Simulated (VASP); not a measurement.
# Cu3Sb (Pm-3m) in VASP: notebook

Runs on Cu3Sb. Level: r2SCAN. Tasks: single point, relaxation of cell and atoms.

Everything below comes from runs of VASP 6.6.1. Logs are shortened: lines on timing, memory, paths and dates and some standing lists are left out, and cuts for length are marked.

**1. The cell of the first run**

Symmetry: Pm-3m, No. 221, cubic system. Conventional cell: a = 3.865 Å, b = 3.865 Å, c = 3.865 Å, α = 90.00°, β = 90.00°, γ = 90.00°. Within 3.6 Å of Cu (site symmetry 4/mmm) lie 8 Cu at 2.73 Å and 4 Sb at 2.73 Å. Sb (site symmetry m-3m) has 12 Cu at 2.73 Å within 3.6 Å.

**2. Single point, r2SCAN**

POSCAR reads:

```
Cu3Sb
1.0
    3.8653193514      0.0000000000      0.0000000000
    0.0000000000      3.8653193514      0.0000000000
    0.0000000000      0.0000000000      3.8653193514
Cu Sb
3 1
Direct
    0.5000000000      0.5000000000      0.0000000000
    0.5000000000      0.0000000000      0.5000000000
    0.0000000000      0.5000000000      0.5000000000
    0.0000000000      0.0000000000      0.0000000000
```

INCAR.step1 reads:

```
PREC = Accurate ; ENCUT = 520
ISMEAR = 0 ; SIGMA = 0.05
LREAL = F ; LASPH = T
NELM = 80 ; NBANDS = 27
GGA = PE ; ALGO = Normal
EDIFF = 1E-4 ; LWAVE = T
LCHARG = F
```

INCAR.step2 reads:

```
PREC = Accurate ; ENCUT = 520
EDIFF = 1E-6 ; ISMEAR = 0
SIGMA = 0.05 ; LREAL = F
LASPH = T ; NELM = 80
ALGO = Normal ; ISIF = 2
LWAVE = F ; LCHARG = F
METAGGA = R2SCAN ; LMIXTAU = T
NBANDS = 27 ; ISTART = 1
```

KPOINTS reads:

```
Automatic mesh
0
Gamma
  6 6 6
```

Potentials or basis: VASP PAW PBE potentials, release 64 (Cu, Sb).

Launch:

```console
> cat potpaw_PBE.64/Cu/POTCAR potpaw_PBE.64/Sb/POTCAR > POTCAR
> cp INCAR.step1 INCAR
> mpirun -np 1 vasp_std > vasp.out
> cp INCAR.step2 INCAR
> mpirun -np 1 vasp_std > vasp.out
```

OUTCAR:

```text
PREC = Accurate
   ENCUT = 520
   EDIFF = 1E-6
   ISMEAR = 0
   LREAL = F
   LASPH = T
   NELM = 80
   ISIF = 2
   METAGGA = R2SCAN
   ISTART = 1

 ion  position               nearest neighbor table
   1  0.500  0.500  0.000-   2 2.73   3 2.73   4 2.73   2 2.73   3 2.73   2 2.73   4 2.73   2 2.73
                             3 2.73   4 2.73   3 2.73   4 2.73
   2  0.500  0.000  0.500-   1 2.73   3 2.73   4 2.73   1 2.73   4 2.73   1 2.73   3 2.73   1 2.73
                             3 2.73   4 2.73   4 2.73   3 2.73
   3  0.000  0.500  0.500-   1 2.73   2 2.73   4 2.73   1 2.73   4 2.73   2 2.73   4 2.73   4 2.73
                             1 2.73   2 2.73   1 2.73   2 2.73
   4  0.000  0.000  0.000-   1 2.73   2 2.73   3 2.73   2 2.73   3 2.73   1 2.73   3 2.73   3 2.73
                             1 2.73   2 2.73   2 2.73   1 2.73

  LATTYP: Found a simple cubic cell.
 ALAT       =     3.8653193514

  Lattice vectors:

 A1 = (   3.8653193514,   0.0000000000,   0.0000000000)
 A2 = (   0.0000000000,   3.8653193514,   0.0000000000)
 A3 = (   0.0000000000,   0.0000000000,   3.8653193514)

Analysis of symmetry for initial positions (statically):
=====================================================================
 Subroutine PRICEL returns:
 Original cell was already a primitive cell.

 Routine SETGRP: Setting up the symmetry group for a
 simple cubic supercell.

 Subroutine GETGRP returns: Found 48 space group operations
 (whereof 48 operations were pure point group operations)
 out of a pool of 48 trial point group operations.

The static configuration has the point symmetry O_h .

Analysis of symmetry for dynamics (positions and initial velocities):
=====================================================================
 Subroutine PRICEL returns:
 Original cell was already a primitive cell.

 Routine SETGRP: Setting up the symmetry group for a
 simple cubic supercell.

 Subroutine GETGRP returns: Found 48 space group operations
 (whereof 48 operations were pure point group operations)
 out of a pool of 48 trial point group operations.

The dynamic configuration has the point symmetry O_h .

 Subroutine INISYM returns: Found 48 space group operations
 (whereof 48 operations are pure point group operations),
 and found     1 'primitive' translations

----------------------------------------------------------------------------------------
[... 91 lines left out ...]
   NELM   =     80;   NELMIN=  2; NELMDL=  0     # of ELM steps
   EDIFF  = 0.1E-05   stopping-criterion for ELM
   LREAL  =      F    real-space projection
   EDIFFG = 0.1E-04   stopping-criterion for IOM
   NSW    =      0    number of steps for IOM
   IBRION =     -1    ionic relax: 0-MD 1-quasi-New 2-CG
   NFREE  =      0    steps in history (QN), initial steepest desc. (CG)
   ISIF   =      2    stress and relaxation
   ISYM   =      2    0-nonsym 1-usesym 2-fastsym
   POTIM  = 0.5000    time-step for ionic-motion
   TEBEG  =    0.0;   TEEND  =   0.0 temperature during run
   PSTRESS=    0.0 pullay stress
   NELECT =      38.0000    total number of electrons
   NUPDOWN=      -1.0000    fix difference up-down
   EMIN   =  10.00;   EMAX   =-10.00  energy-range for DOS
   EFERMI =   0.00;   METHOD = LEGACY
   ISMEAR =     0;   SIGMA  =   0.05  broadening in eV -4-tet -1-fermi 0-gaus
   EFERMI_NEDOS =   21; number of points for ismear=-14 and -15
   IALGO  =     38    algorithm
   IMIX   =      4    mixing-type and parameters
     AMIX     =   0.40;   BMIX     =  1.00
     AMIX_MAG =   1.60;   BMIX_MAG =  1.00
  volume/ion in A,a.u.               =      14.44        97.43
  Fermi-wavevector in a.u.,A,eV,Ry     =   1.423915  2.690809 27.586263  2.027533
  Thomas-Fermi vector in A             =   2.544462
   LORBIT       =      0    0 simple, 1 ext, 2 COOP (PROOUT), +10 PAW based schemes
   METAGGA = R2SCAN    functional components
   LHFCALC =     F    Hartree Fock is set to
   AEXX    =    0.0000 exact exchange contribution
   IVDW    =     0    specifies the selected vdW correction
   LEPSILON=     F    determine dielectric tensor
   LRPA    =     F    only Hartree local field effects (RPA)
 non-spin polarized calculation
 Gauss-broadening in eV      SIGMA  =   0.05
  energy-cutoff  :      520.00
  volume of cell :       57.75
 maximum number of plane-waves:      1596
 NGX is ok and might be reduce to    30
   NGX = 15   NGY = 15   NGZ = 15

 number of electron      37.9999915 magnetization

 Free energy of the ion-electron system (eV)
  ---------------------------------------------------
  ext. energy  EPLUGINS =         0.00000000
  ---------------------------------------------------
  free energy    TOTEN  =       -57.75899367 eV

  energy without entropy =      -57.75574698  energy(sigma->0) =      -57.75737032

 E-fermi :   9.1702     XC(G=0): -12.9547

 val. band max:        9.1569380038   @ k =   0.5000   0.3333   0.1667
 cond. band min:       9.3515273740   @ k =   0.3333   0.3333   0.1667
 fundamental gap:      0.1945893703
 Fermi energy:         9.1701854143

 k-point     1 :       0.0000    0.0000    0.0000
  band No.  band energies     occupation
      1      -4.0722      2.00000
      2       3.8667      2.00000
      3       4.5719      2.00000
      4       4.5719      2.00000
      5       4.8417      2.00000
      6       4.8417      2.00000
[... 589 lines left out ...]
     26      23.3118      0.00000
     27      24.5421      0.00000

------------------------ aborting loop because EDIFF is reached ----------------------------------------

  FORCE on cell =-STRESS in cart. coord.  units (eV):
  Direction    XX          YY          ZZ          XY          YZ          ZX
  --------------------------------------------------------------------------------------
  -------------------------------------------------------------------------------------
  Total        0.0828707      0.0828707      0.0828707      0.0000000     -0.0000000      0.0000000
  in kB        2.2990868      2.2990868      2.2990868      0.0000000     -0.0000000      0.0000000
  external PRESSURE =       2.2990868 kB  Pullay stress =       0.0000000 kB

 VOLUME and BASIS-vectors are now :
 -----------------------------------------------------------------------------
  energy-cutoff  :      520.00
  volume of cell :       57.75
      direct lattice vectors                 reciprocal lattice vectors
     3.865319351  0.000000000  0.000000000     0.258710836  0.000000000  0.000000000
     0.000000000  3.865319351  0.000000000     0.000000000  0.258710836  0.000000000
     0.000000000  0.000000000  3.865319351     0.000000000  0.000000000  0.258710836

 POSITION                                       TOTAL-FORCE (eV/Angst)
 -----------------------------------------------------------------------------------
      1.93266      1.93266      0.00000         0.000000      0.000000      0.000000
      1.93266      0.00000      1.93266         0.000000      0.000000      0.000000
      0.00000      1.93266      1.93266         0.000000      0.000000      0.000000
      0.00000      0.00000      0.00000         0.000000      0.000000      0.000000
 -----------------------------------------------------------------------------------
    total drift:                                0.000000      0.000000     -0.000000

  FREE ENERGIE OF THE ION-ELECTRON SYSTEM (eV)
  ---------------------------------------------------
  free  energy   TOTEN  =       -57.7589936679 eV

  energy  without entropy=      -57.7557469793  energy(sigma->0) =      -57.75737032
```

Run time: 2 min. Hardware: 1 thread of Intel Xeon Platinum 8259CL at 2.50GHz (Skylake/Cascade Lake), shared host; peak memory 0.18 GiB.

What came out:

| Quantity | Value |
| --- | --- |
| Free energy | -57.7590 eV |
| Pressure | 0.2 GPa |
| Band gap on the k mesh | zero (bands 19 and 20 overlap by 2.56 eV) |

Levels at points of the mesh, in eV from the Fermi level:
| k point | band 15 | band 16 | band 17 | band 18 | band 19 | band 20 | band 21 | band 22 | band 23 | band 24 |
| --- | --- | --- | --- | --- | --- | --- | --- | --- | --- | --- |
| (0.00, 0.00, 0.00) | -2.61 | -2.56 | -2.34 | -2.34 | -2.34 | 0.76 | 3.44 | 3.44 | 7.86 | 7.86 |
| (0.50, 0.00, 0.00) | -3.06 | -2.71 | -2.34 | 0.82 | 0.82 | 1.94 | 3.28 | 3.28 | 4.19 | 4.45 |
| (0.50, 0.50, 0.00) | -3.05 | -2.90 | -2.88 | -1.93 | -1.93 | 2.61 | 4.21 | 5.69 | 5.69 | 6.61 |
| (0.50, 0.50, 0.50) | -3.06 | -2.49 | -2.49 | -2.49 | -1.97 | -1.66 | 0.90 | 0.90 | 0.90 | 14.14 |

Caveat: the PAW data sets were made with another functional, which shifts forces and pressure a little; spin-orbit coupling is left out, which moves the levels of the heavy elements.

**3. Relaxation of cell and atoms, r2SCAN**

This run uses another cell than the first one, of 14.80 Å³/atom.

POSCAR reads:

```
Cu3Sb
1.0
    3.8973370000      0.0000000000      0.0000000000
    0.0000000000      3.8973370000      0.0000000000
    0.0000000000      0.0000000000      3.8973370000
Cu Sb
3 1
Direct
    0.5000000000      0.5000000000      0.0000000000
    0.5000000000      0.0000000000      0.5000000000
    0.0000000000      0.5000000000      0.5000000000
    0.0000000000      0.0000000000      0.0000000000
```

INCAR.step1 reads:

```
SYSTEM = Cu3Sb
ALGO = Normal
EDIFF = 1E-4
ENCUT = 600
GGA = PE
ISMEAR = 0
LASPH = .True.
LCHARG = .False.
LREAL = .False.
LWAVE = .True.
NELM = 80
PREC = Accurate
SIGMA = 0.05
```

INCAR.step2 reads:

```
SYSTEM = Cu3Sb
ALGO = Normal
EDIFF = 1E-7
EDIFFG = -0.01
ENCUT = 600
IBRION = 2
ISIF = 3
ISMEAR = 0
ISTART = 1
LASPH = .True.
LCHARG = .False.
LMIXTAU = .True.
LREAL = .False.
LWAVE = .False.
METAGGA = R2SCAN
NELM = 80
NSW = 80
PREC = Accurate
SIGMA = 0.05
```

KPOINTS reads:

```
k-points
0
Gamma
  6 6 6
  0 0 0
```

Potentials or basis: VASP PAW PBE potentials, release 64 (Cu, Sb).

Launch:

```console
> cat potpaw_PBE.64/Cu/POTCAR potpaw_PBE.64/Sb/POTCAR > POTCAR
> cp INCAR.step1 INCAR
> mpirun -np 1 vasp_std > vasp.out
> cp INCAR.step2 INCAR
> mpirun -np 1 vasp_std > vasp.out
```

OUTCAR:

```text
SYSTEM = Cu3Sb
   EDIFF = 1E-7
   EDIFFG = -0.01
   ENCUT = 600
   IBRION = 2
   ISIF = 3
   ISMEAR = 0
   ISTART = 1
   LASPH = .True.
   LREAL = .False.
   METAGGA = R2SCAN
   NELM = 80
   NSW = 80
   PREC = Accurate

 ion  position               nearest neighbor table
   1  0.500  0.500  0.000-   2 2.76   3 2.76   4 2.76   2 2.76   3 2.76   2 2.76   4 2.76   2 2.76
                             3 2.76   4 2.76   3 2.76   4 2.76
   2  0.500  0.000  0.500-   1 2.76   3 2.76   4 2.76   1 2.76   4 2.76   1 2.76   3 2.76   1 2.76
                             3 2.76   4 2.76   4 2.76   3 2.76
   3  0.000  0.500  0.500-   1 2.76   2 2.76   4 2.76   1 2.76   4 2.76   2 2.76   4 2.76   4 2.76
                             1 2.76   2 2.76   1 2.76   2 2.76
   4  0.000  0.000  0.000-   1 2.76   2 2.76   3 2.76   2 2.76   3 2.76   1 2.76   3 2.76   3 2.76
                             1 2.76   2 2.76   2 2.76   1 2.76

  LATTYP: Found a simple cubic cell.
 ALAT       =     3.8973370000

  Lattice vectors:

 A1 = (   3.8973370000,   0.0000000000,   0.0000000000)
 A2 = (   0.0000000000,   3.8973370000,   0.0000000000)
 A3 = (   0.0000000000,   0.0000000000,   3.8973370000)

Analysis of symmetry for initial positions (statically):
=====================================================================
 Subroutine PRICEL returns:
 Original cell was already a primitive cell.

 Routine SETGRP: Setting up the symmetry group for a
 simple cubic supercell.

 Subroutine GETGRP returns: Found 48 space group operations
 (whereof 48 operations were pure point group operations)
 out of a pool of 48 trial point group operations.

The static configuration has the point symmetry O_h .

Analysis of symmetry for dynamics (positions and initial velocities):
=====================================================================
 Subroutine PRICEL returns:
 Original cell was already a primitive cell.

 Routine SETGRP: Setting up the symmetry group for a
 simple cubic supercell.

 Subroutine GETGRP returns: Found 48 space group operations
 (whereof 48 operations were pure point group operations)
 out of a pool of 48 trial point group operations.
[... 111 lines left out ...]
   NELECT =      38.0000    total number of electrons
   NUPDOWN=      -1.0000    fix difference up-down
   EMIN   =  10.00;   EMAX   =-10.00  energy-range for DOS
   EFERMI =   0.00;   METHOD = LEGACY
   ISMEAR =     0;   SIGMA  =   0.05  broadening in eV -4-tet -1-fermi 0-gaus
   EFERMI_NEDOS =   21; number of points for ismear=-14 and -15
   IALGO  =     38    algorithm
   IMIX   =      4    mixing-type and parameters
     AMIX     =   0.40;   BMIX     =  1.00
     AMIX_MAG =   1.60;   BMIX_MAG =  1.00
  volume/ion in A,a.u.               =      14.80        99.87
  Fermi-wavevector in a.u.,A,eV,Ry     =   1.412217  2.668703 27.134868  1.994357
  Thomas-Fermi vector in A             =   2.533988
   LORBIT       =      0    0 simple, 1 ext, 2 COOP (PROOUT), +10 PAW based schemes
   METAGGA = R2SCAN    functional components
   LHFCALC =     F    Hartree Fock is set to
   AEXX    =    0.0000 exact exchange contribution
   IVDW    =     0    specifies the selected vdW correction
   LEPSILON=     F    determine dielectric tensor
   LRPA    =     F    only Hartree local field effects (RPA)
 conjugate gradient relaxation of ions
 non-spin polarized calculation
 Gauss-broadening in eV      SIGMA  =   0.05
  energy-cutoff  :      600.00
  volume of cell :       59.20
 maximum number of plane-waves:      2008
 NGX is ok and might be reduce to    32
   NGX = 15   NGY = 15   NGZ = 15

--------------------------------------- Ionic step        1  -------------------------------------------

 number of electron      37.9999983 magnetization

 Free energy of the ion-electron system (eV)
  ---------------------------------------------------
  ext. energy  EPLUGINS =         0.00000000
  ---------------------------------------------------
  free energy    TOTEN  =       -57.75155571 eV

  energy without entropy =      -57.74804953  energy(sigma->0) =      -57.74980262

------------------------ aborting loop because EDIFF is reached ----------------------------------------

  FORCE on cell =-STRESS in cart. coord.  units (eV):
  Direction    XX          YY          ZZ          XY          YZ          ZX
  --------------------------------------------------------------------------------------
  -------------------------------------------------------------------------------------
  Total       -0.9341490     -0.9341490     -0.9341490     -0.0000000     -0.0000000      0.0000000
  in kB      -25.2826655    -25.2826655    -25.2826655     -0.0000000     -0.0000000      0.0000000
  external PRESSURE =     -25.2826655 kB  Pullay stress =       0.0000000 kB
[... 101 lines left out ...]
--------------------------------------- Ionic step        4  -------------------------------------------

 number of electron      37.9999977 magnetization

 Free energy of the ion-electron system (eV)
  ---------------------------------------------------
  ext. energy  EPLUGINS =         0.00000000
  ---------------------------------------------------
  free energy    TOTEN  =       -57.76178993 eV

  energy without entropy =      -57.75852197  energy(sigma->0) =      -57.76015595

 E-fermi :   9.1422     XC(G=0): -12.9433

 val. band max:        9.1286824901   @ k =   0.5000   0.3333   0.1667
 cond. band min:       9.3245628854   @ k =   0.3333   0.3333   0.1667
 fundamental gap:      0.1958803953
 Fermi energy:         9.1421594511

 k-point     1 :       0.0000    0.0000    0.0000
  band No.  band energies     occupation
      1      -4.0817      2.00000
      2       3.8523      2.00000
      3       4.5573      2.00000
      4       4.5573      2.00000
      5       4.8253      2.00000
      6       4.8253      2.00000
[... 540 lines left out ...]
  FREE ENERGIE OF THE ION-ELECTRON SYSTEM (eV)
  ---------------------------------------------------
  free  energy   TOTEN  =       -57.7617899324 eV

  energy  without entropy=      -57.7585219700  energy(sigma->0) =      -57.76015595

 reached required accuracy - stopping structural energy minimisation
```

OSZICAR.step1:

```text
N       E                     dE             d eps       ncg     rms          rms(c)
DAV:   1     0.279857995187E+03    0.27986E+03   -0.18484E+04   928   0.271E+03
DAV:   2     0.144174799513E+01   -0.27842E+03   -0.27307E+03   927   0.418E+02
DAV:   3    -0.171250936819E+02   -0.18567E+02   -0.18197E+02  1127   0.159E+02
DAV:   4    -0.175364865779E+02   -0.41139E+00   -0.41038E+00  1405   0.247E+01
DAV:   5    -0.175398916902E+02   -0.34051E-02   -0.34049E-02  1435   0.225E+00    0.132E+01
DAV:   6    -0.167597136054E+02    0.78018E+00   -0.39593E+01  1120   0.144E+02    0.859E+00
DAV:   7    -0.150050901703E+02    0.17546E+01   -0.83463E+00  1083   0.708E+01    0.239E+00
DAV:   8    -0.150109770114E+02   -0.58868E-02   -0.45876E-01  1387   0.869E+00    0.126E+00
DAV:   9    -0.149924398483E+02    0.18537E-01   -0.33556E-02  1416   0.371E+00    0.444E-01
DAV:  10    -0.149913691918E+02    0.10707E-02   -0.18905E-03  1419   0.573E-01    0.323E-01
DAV:  11    -0.149905124357E+02    0.85676E-03   -0.39497E-03  1386   0.128E+00    0.643E-02
DAV:  12    -0.149905255018E+02   -0.13066E-04   -0.28707E-04   823   0.153E-01
   1 F= -.14990526E+02 E0= -.14988733E+02  d E =-.358494E-02
```

Run time: 4.4 min. Hardware: 1 thread of Intel Xeon Platinum 8259CL at 2.50GHz (Skylake/Cascade Lake), shared host; peak memory 0.21 GiB.

Results:

- Free energy: -57.7618 eV
- Relaxed volume: 14.46 Å³/atom
- Relaxed cell: a = 3.868 Å, b = 3.868 Å, c = 3.868 Å, α = 90.00°, β = 90.00°, γ = 90.00°
- Space group after relaxing (to 0.1 Å): Pm-3m (No. 221)
- Energy gained by relaxing: 2.6 meV/atom
- Ionic steps: 4
- Pressure after relaxing: 0.1 GPa
- Band gap on the k mesh: zero (bands 19 and 20 overlap by 2.55 eV)

Step by step:
```csv
step,energy change (eV),largest force (eV/Å),pressure (GPa),volume (Å³)
1,0.0000,0.0000,-2.53,59.20
2,-0.0071,0.0000,1.43,57.22
3,-0.0102,0.0000,-0.12,57.91
4,-0.0102,0.0000,0.07,57.86
```

Final structure:
```cif
data_structure
_symmetry_space_group_name_H-M 'P 1'
_symmetry_Int_Tables_number 1
_cell_length_a 3.8677
_cell_length_b 3.8677
_cell_length_c 3.8677
_cell_angle_alpha 90.000
_cell_angle_beta 90.000
_cell_angle_gamma 90.000
_cell_volume 57.86
loop_
_atom_site_label
_atom_site_type_symbol
_atom_site_fract_x
_atom_site_fract_y
_atom_site_fract_z
_atom_site_occupancy
Cu1 Cu 0.50000 0.50000 0.00000 1
Cu2 Cu 0.50000 0.00000 0.50000 1
Cu3 Cu 0.00000 0.50000 0.50000 1
Sb1 Sb 0.00000 0.00000 0.00000 1
```

Caveat: the PAW data sets were made with another functional, which shifts forces and pressure a little; spin-orbit coupling is left out, which moves the levels of the heavy elements.

The gap in the log of VASP goes by the Fermi energy; the results here count the filled bands.